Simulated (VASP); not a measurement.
A run of VASP 6.6.1:

File INCAR:

```
SYSTEM = CsCa7F16
PREC = Accurate
ENCUT = 520
EDIFF = 1E-7
ISMEAR = -1
SIGMA = 0.01
LREAL = Auto
LASPH = .TRUE.
NELM = 60
ALGO = Fast
ISIF = 2
LWAVE = .FALSE.
LCHARG = .FALSE.
GGA = PE
NBANDS = 114
NELECT = 192.0
```

The input KPOINTS:

```
Automatic mesh
0
G
  3 3 3
  0 0 0
```

Contents of POSCAR:

```
CsCa7F16
1.0
    0.0000000000      5.4620000000      5.4620000000
    5.4620000000      0.0000000000      5.4620000000
    5.4620000000      5.4620000000      0.0000000000
Cs Ca F
1 7 16
Direct
    0.0000000000      0.0000000000      0.0000000000
    0.0000000000      0.0000000000      0.5000000000
    0.0000000000      0.5000000000      0.0000000000
    0.0000000000      0.5000000000      0.5000000000
    0.5000000000      0.0000000000      0.0000000000
    0.5000000000      0.0000000000      0.5000000000
    0.5000000000      0.5000000000      0.0000000000
    0.5000000000      0.5000000000      0.5000000000
    0.1410544874      0.1410544874      0.1410544874
    0.1410544874      0.1410544874      0.5768365379
    0.1410544874      0.5768365379      0.1410544874
    0.1363215862      0.6212261379      0.6212261379
    0.5768365379      0.1410544874      0.1410544874
    0.6212261379      0.1363215862      0.6212261379
    0.6212261379      0.6212261379      0.1363215862
    0.6212261379      0.6212261379      0.6212261379
    0.3787738621      0.3787738621      0.3787738621
    0.3787738621      0.3787738621      0.8636784138
    0.3787738621      0.8636784138      0.3787738621
    0.4231634621      0.8589455126      0.8589455126
    0.8636784138      0.3787738621      0.3787738621
    0.8589455126      0.4231634621      0.8589455126
    0.8589455126      0.8589455126      0.4231634621
    0.8589455126      0.8589455126      0.8589455126
```

Potentials or basis: VASP PAW PBE potentials, release 64 (Cs_sv, Ca_sv, F).

Command:

```sh
$ cat potpaw_PBE.64/Cs_sv/POTCAR potpaw_PBE.64/Ca_sv/POTCAR potpaw_PBE.64/F/POTCAR > POTCAR
$ mpirun -np 1 vasp_std > vasp.out
```

Hardware: 1 thread of AMD EPYC 9R45 96-Core Processor (Zen 5), with other jobs on the host.

Problem. How long does it take, and how much memory?

Solution. Run time: 8.7 min on 1 thread of AMD EPYC 9R45 96-Core Processor (Zen 5), on a shared host, peak memory 0.51 GiB. Counts: scf iterations 32, k points 4.
